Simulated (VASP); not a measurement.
# Rb2NaTiF6 (Fm-3m) in VASP: single point with PBEsol

Aim: the single point of Rb2NaTiF6 with PBEsol.

All numbers are computed with VASP 6.6.1; they aren't measurements. Logs are shortened: lines on timing, memory, paths and dates and some standing lists are left out, and cuts for length are marked.

## 1. The cell of the first run

It takes space group Fm-3m (No. 225, cubic). Conventional cell: a = 8.665 Å, b = 8.665 Å, c = 8.665 Å, α = 90.00°, β = 90.00°, γ = 90.00°. Rb (site symmetry -43m) has 12 F at 3.07 Å and 4 Na at 3.75 Å and 4 Ti at 3.75 Å within 4.0 Å. Na (site symmetry m-3m) has 6 F at 2.33 Å within 3.1 Å. Ti (site symmetry m-3m) has 6 F at 2.00 Å within 2.6 Å. Within 2.6 Å of F (site symmetry 4mm) lie 1 Ti at 2.00 Å and 1 Na at 2.33 Å.

## 2. Single point, PBEsol, collinear spin

Contents of INCAR:

```
ALGO = Normal ; EDIFF = 1E-6
ENCUT = 600 ; GGA = PS
GGA_COMPAT = F ; ISIF = 2
ISMEAR = 0 ; ISPIN = 2
LASPH = T ; LCHARG = T
LELF = T ; LMAXMIX = 4
LORBIT = 11 ; LREAL = F
LVHAR = T ; LWAVE = F
MAGMOM = 0 0 0 1 0 0 0 0 0 0 ; NBANDS = 54
NELM = 200 ; PREC = Accurate
SIGMA = 0.1
```

Contents of KPOINTS:

```
k-points
0
Gamma
  4 4 4
```

Contents of POSCAR:

```
Rb2NaTiF6
1.0
    0.0000000000      4.3326350000      4.3326350000
    4.3326350000      0.0000000000      4.3326350000
    4.3326350000      4.3326350000      0.0000000000
Rb Na Ti F
2 1 1 6
Direct
    0.7500000000      0.7500000000      0.7500000000
    0.2500000000      0.2500000000      0.2500000000
    0.5000000000      0.5000000000      0.5000000000
    0.0000000000      0.0000000000      0.0000000000
    0.7692680000      0.2307320000      0.2307320000
    0.2307320000      0.2307320000      0.7692680000
    0.2307320000      0.7692680000      0.7692680000
    0.2307320000      0.7692680000      0.2307320000
    0.7692680000      0.2307320000      0.7692680000
    0.7692680000      0.7692680000      0.2307320000
```

Potentials or basis: VASP PAW PBE potentials, release 64 (Rb_sv, Na_pv, Ti_sv, F).

The run is started by

```bash
> cat potpaw_PBE.64/Rb_sv/POTCAR potpaw_PBE.64/Na_pv/POTCAR potpaw_PBE.64/Ti_sv/POTCAR potpaw_PBE.64/F/POTCAR > POTCAR
> mpirun -np 1 vasp_std > vasp.out
```

OUTCAR:

```text
EDIFF = 1E-6
   ENCUT = 600
   GGA = PS
   ISIF = 2
   ISMEAR = 0
   ISPIN = 2
   LASPH = T
   LORBIT = 11
   LREAL = F
   NELM = 200
   PREC = Accurate

 ion  position               nearest neighbor table
   1  0.750  0.750  0.750-   7 3.07   9 3.07  10 3.07   5 3.07   8 3.07  10 3.07   5 3.07   6 3.07
                             9 3.07   6 3.07   7 3.07   8 3.07   4 3.75   3 3.75   3 3.75   4 3.75
   2  0.250  0.250  0.250-   5 3.07   9 3.07  10 3.07   7 3.07   8 3.07  10 3.07   6 3.07   7 3.07
                             9 3.07   5 3.07   6 3.07   8 3.07   3 3.75   4 3.75   4 3.75   4 3.75
   3  0.500  0.500  0.500-   5 2.33   6 2.33   7 2.33   8 2.33   9 2.33  10 2.33   2 3.75   2 3.75
                             1 3.75   2 3.75   2 3.75   1 3.75   1 3.75   1 3.75
   4  0.000  0.000  0.000-   5 2.00   6 2.00   7 2.00   8 2.00   9 2.00  10 2.00   1 3.75   1 3.75
                             1 3.75   2 3.75   1 3.75   2 3.75   2 3.75   2 3.75
   5  0.769  0.231  0.231-   4 2.00   3 2.33   2 3.07   1 3.07   1 3.07   2 3.07
   6  0.231  0.231  0.769-   4 2.00   3 2.33   2 3.07   1 3.07   1 3.07   2 3.07
   7  0.231  0.769  0.769-   4 2.00   3 2.33   1 3.07   1 3.07   2 3.07   2 3.07
   8  0.231  0.769  0.231-   4 2.00   3 2.33   2 3.07   1 3.07   1 3.07   2 3.07
   9  0.769  0.231  0.769-   4 2.00   3 2.33   1 3.07   1 3.07   2 3.07   2 3.07
  10  0.769  0.769  0.231-   4 2.00   3 2.33   1 3.07   1 3.07   2 3.07   2 3.07

  LATTYP: Found a face centered cubic cell.
 ALAT       =     8.6652700000

  Lattice vectors:

 A1 = (   0.0000000000,   4.3326350000,   4.3326350000)
 A2 = (   4.3326350000,   0.0000000000,   4.3326350000)
 A3 = (   4.3326350000,   4.3326350000,   0.0000000000)

Analysis of symmetry for initial positions (statically):
=====================================================================
 Subroutine PRICEL returns:
 Original cell was already a primitive cell.

 Routine SETGRP: Setting up the symmetry group for a
 face centered cubic supercell.

 Subroutine GETGRP returns: Found 48 space group operations
 (whereof 48 operations were pure point group operations)
 out of a pool of 48 trial point group operations.

The static configuration has the point symmetry O_h .

Analysis of symmetry for dynamics (positions and initial velocities):
=====================================================================
 Subroutine PRICEL returns:
 Original cell was already a primitive cell.

 Routine SETGRP: Setting up the symmetry group for a
 face centered cubic supercell.

 Subroutine GETGRP returns: Found 48 space group operations
 (whereof 48 operations were pure point group operations)
 out of a pool of 48 trial point group operations.

The dynamic configuration has the point symmetry O_h .

Analysis of structural, dynamic, and magnetic symmetry:
=====================================================================
 Subroutine PRICEL returns:
 Original cell was already a primitive cell.

 Routine SETGRP: Setting up the symmetry group for a
 face centered cubic supercell.

 Subroutine GETGRP returns: Found 48 space group operations
 (whereof 48 operations were pure point group operations)
 out of a pool of 48 trial point group operations.

The overall configuration has the point symmetry O_h .

 Subroutine INISYM returns: Found 48 space group operations
 (whereof 48 operations are pure point group operations),
 and found     1 'primitive' translations

----------------------------------------------------------------------------------------

                                     Primitive cell

  volume of cell :     162.6621

  direct lattice vectors                    reciprocal lattice vectors
     0.000000000  4.332635000  4.332635000    -0.115403213  0.115403213  0.115403213
     4.332635000  0.000000000  4.332635000     0.115403213 -0.115403213  0.115403213
     4.332635000  4.332635000  0.000000000     0.115403213  0.115403213 -0.115403213

  length of vectors
     6.127271178  6.127271178  6.127271178     0.199884228  0.199884228  0.199884228

  position of ions in fractional coordinates (direct lattice)
     0.750000000  0.750000000  0.750000000
     0.250000000  0.250000000  0.250000000
     0.500000000  0.500000000  0.500000000
     0.000000000  0.000000000  0.000000000
     0.769268000  0.230732000  0.230732000
     0.230732000  0.230732000  0.769268000
     0.230732000  0.769268000  0.769268000
     0.230732000  0.769268000  0.230732000
[... 67 lines left out ...]
   LASPH  =      T    aspherical Exc in radial PAW
   ENCUT  =  600.0 eV  44.10 Ry    6.64 a.u.  12.24 12.24 12.24*2*pi/ulx,y,z
   NELM   =    200;   NELMIN=  2; NELMDL= -5     # of ELM steps
   EDIFF  = 0.1E-05   stopping-criterion for ELM
   LREAL  =      F    real-space projection
   EDIFFG = 0.1E-04   stopping-criterion for IOM
   NSW    =      0    number of steps for IOM
   IBRION =     -1    ionic relax: 0-MD 1-quasi-New 2-CG
   NFREE  =      0    steps in history (QN), initial steepest desc. (CG)
   ISIF   =      2    stress and relaxation
   ISYM   =      2    0-nonsym 1-usesym 2-fastsym
   POTIM  = 0.5000    time-step for ionic-motion
   TEBEG  =    0.0;   TEEND  =   0.0 temperature during run
   PSTRESS=    0.0 pullay stress
   NELECT =      79.0000    total number of electrons
   NUPDOWN=      -1.0000    fix difference up-down
   EMIN   =  10.00;   EMAX   =-10.00  energy-range for DOS
   EFERMI =   0.00;   METHOD = LEGACY
   ISMEAR =     0;   SIGMA  =   0.10  broadening in eV -4-tet -1-fermi 0-gaus
   EFERMI_NEDOS =   21; number of points for ismear=-14 and -15
   IALGO  =     38    algorithm
   IMIX   =      4    mixing-type and parameters
     AMIX     =   0.40;   BMIX     =  1.00
     AMIX_MAG =   1.60;   BMIX_MAG =  1.00
  volume/ion in A,a.u.               =      16.27       109.77
  Fermi-wavevector in a.u.,A,eV,Ry     =   1.286832  2.431759 22.530376  1.655936
  Thomas-Fermi vector in A             =   2.418883
   LORBIT       =     11    0 simple, 1 ext, 2 COOP (PROOUT), +10 PAW based schemes
   GGA     = PS    functional components
   LHFCALC =     F    Hartree Fock is set to
   AEXX    =    0.0000 exact exchange contribution
   IVDW    =     0    specifies the selected vdW correction
   LEPSILON=     F    determine dielectric tensor
   LRPA    =     F    only Hartree local field effects (RPA)
 spin polarized calculation
 Gauss-broadening in eV      SIGMA  =   0.10
  energy-cutoff  :      600.00
  volume of cell :      162.66
 maximum number of plane-waves:      5521
 NGX is ok and might be reduce to    50
   NGX = 25   NGY = 25   NGZ = 25

 number of electron      79.0000032 magnetization       0.9999815

 Free energy of the ion-electron system (eV)
  ---------------------------------------------------
  ext. energy  EPLUGINS =         0.00000000
  ---------------------------------------------------
  free energy    TOTEN  =       -54.09451179 eV

  energy without entropy =      -54.02256033  energy(sigma->0) =      -54.05853606

 E-fermi :   3.2700     XC(G=0):  -9.1659

 val. band max:        3.2691524890   @ k =   0.2500   0.0000   0.0000
 cond. band min:       3.2756618543   @ k =   0.2500   0.0000   0.0000
 fundamental gap:      0.0065093654
 Fermi energy:         3.2700199025

 spin component 1

 k-point     1 :       0.0000    0.0000    0.0000
  band No.  band energies     occupation
      1     -55.6780      1.00000
      2     -32.1221      1.00000
      3     -32.1221      1.00000
      4     -32.1221      1.00000
      5     -24.6861      1.00000
      6     -24.6240      1.00000
[... 421 lines left out ...]
     50       8.6177      0.00000
     51       9.4695      0.00000
 Fermi energy:         3.2700199025

 spin component 2

 k-point     1 :       0.0000    0.0000    0.0000
  band No.  band energies     occupation
      1     -54.7511      1.00000
      2     -31.2178      1.00000
      3     -31.2178      1.00000
      4     -31.2178      1.00000
      5     -24.6856      1.00000
      6     -24.6237      1.00000
[... 421 lines left out ...]
     50       8.6223      0.00000
     51       9.4905      0.00000
 [bands above 51 left out]

------------------------ aborting loop because EDIFF is reached ----------------------------------------

  FORCE on cell =-STRESS in cart. coord.  units (eV):
  Direction    XX          YY          ZZ          XY          YZ          ZX
  --------------------------------------------------------------------------------------
  -------------------------------------------------------------------------------------
  Total       -2.9853377     -2.9853377     -2.9853377      0.0000000      0.0000000      0.0000000
  in kB      -29.4047673    -29.4047673    -29.4047673      0.0000000      0.0000000      0.0000000
  external PRESSURE =     -29.4047673 kB  Pullay stress =       0.0000000 kB

 VOLUME and BASIS-vectors are now :
 -----------------------------------------------------------------------------
  energy-cutoff  :      600.00
  volume of cell :      162.66
      direct lattice vectors                 reciprocal lattice vectors
     0.000000000  4.332635000  4.332635000    -0.115403213  0.115403213  0.115403213
     4.332635000  0.000000000  4.332635000     0.115403213 -0.115403213  0.115403213
     4.332635000  4.332635000  0.000000000     0.115403213  0.115403213 -0.115403213

 POSITION                                       TOTAL-FORCE (eV/Angst)
 -----------------------------------------------------------------------------------
      6.49895      6.49895      6.49895        -0.000000      0.000000      0.000000
      2.16632      2.16632      2.16632        -0.000000      0.000000      0.000000
      4.33263      4.33263      4.33263        -0.000000      0.000000      0.000000
      0.00000      0.00000      0.00000        -0.000000      0.000000      0.000000
      1.99936      4.33263      4.33263        -0.234342      0.000000      0.000000
      4.33263      4.33263      1.99936        -0.000000      0.000000     -0.234342
      6.66591      4.33263      4.33263         0.234342      0.000000      0.000000
      4.33263      1.99936      4.33263        -0.000000     -0.234342      0.000000
      4.33263      6.66591      4.33263        -0.000000      0.234342      0.000000
      4.33263      4.33263      6.66591        -0.000000      0.000000      0.234342
 -----------------------------------------------------------------------------------
    total drift:                               -0.000000     -0.000000     -0.000000

  FREE ENERGIE OF THE ION-ELECTRON SYSTEM (eV)
  ---------------------------------------------------
  free  energy   TOTEN  =       -54.0945117897 eV

  energy  without entropy=      -54.0225603264  energy(sigma->0) =      -54.05853606

 total charge

# of ion       s       p       d       tot
------------------------------------------
    1        1.933   5.357   0.018   7.308
    2        1.933   5.357   0.018   7.308
    3        0.039   5.986   0.000   6.025
    4        2.159   6.182   1.799  10.140
    5        1.727   4.351   0.000   6.078
    6        1.727   4.351   0.000   6.078
    7        1.727   4.351   0.000   6.078
    8        1.727   4.351   0.000   6.078
    9        1.727   4.351   0.000   6.078
   10        1.727   4.351   0.000   6.078
--------------------------------------------------
tot         16.424  48.990   1.835  67.248

 magnetization (x)

# of ion       s       p       d       tot
------------------------------------------
    1       -0.000  -0.000   0.000   0.000
    2       -0.000  -0.000   0.000   0.000
    3       -0.000  -0.000   0.000  -0.000
    4        0.006   0.006   0.880   0.892
    5       -0.000   0.001   0.000   0.001
    6       -0.000   0.001   0.000   0.001
    7       -0.000   0.001   0.000   0.001
    8       -0.000   0.001   0.000   0.001
    9       -0.000   0.001   0.000   0.001
   10       -0.000   0.001   0.000   0.001
--------------------------------------------------
tot          0.004   0.013   0.881   0.899
```

It took 3.7 min on 1 thread of Intel Xeon Platinum 8488C (Sapphire Rapids), shared host; peak memory 0.51 GiB.

Results:

```yaml
Free_energy: -54.0945 eV
Pressure: -2.9 GPa
Largest_force: 0.234 eV/Å
Band_gap_on_the_k_mesh: zero (filled and empty bands overlap)
Net_moment: 1.00 μB per cell
Site_moments: Rb +0.00; Na -0.00; Ti +0.89; F +0.00 μB
Valence_electrons_inside_the_program's_atomic_spheres: Rb 7.31; Na 6.03; Ti 10.14; F 6.08
```

Forces on the atoms (eV/Å):
```
Rb   0.000  0.000  0.000
Rb   0.000  0.000  0.000
Na   0.000  0.000  0.000
Ti   0.000  0.000  0.000
F   -0.234  0.000  0.000
F    0.000  0.000 -0.234
F    0.234  0.000  0.000
F    0.000 -0.234  0.000
F    0.000  0.234  0.000
F    0.000  0.000  0.234
```

Caveat: the PAW data sets were made with another functional, which shifts forces and pressure a little; semilocal functionals often make such compounds metallic where correlation or magnetic order opens a gap, which also shifts bond lengths.
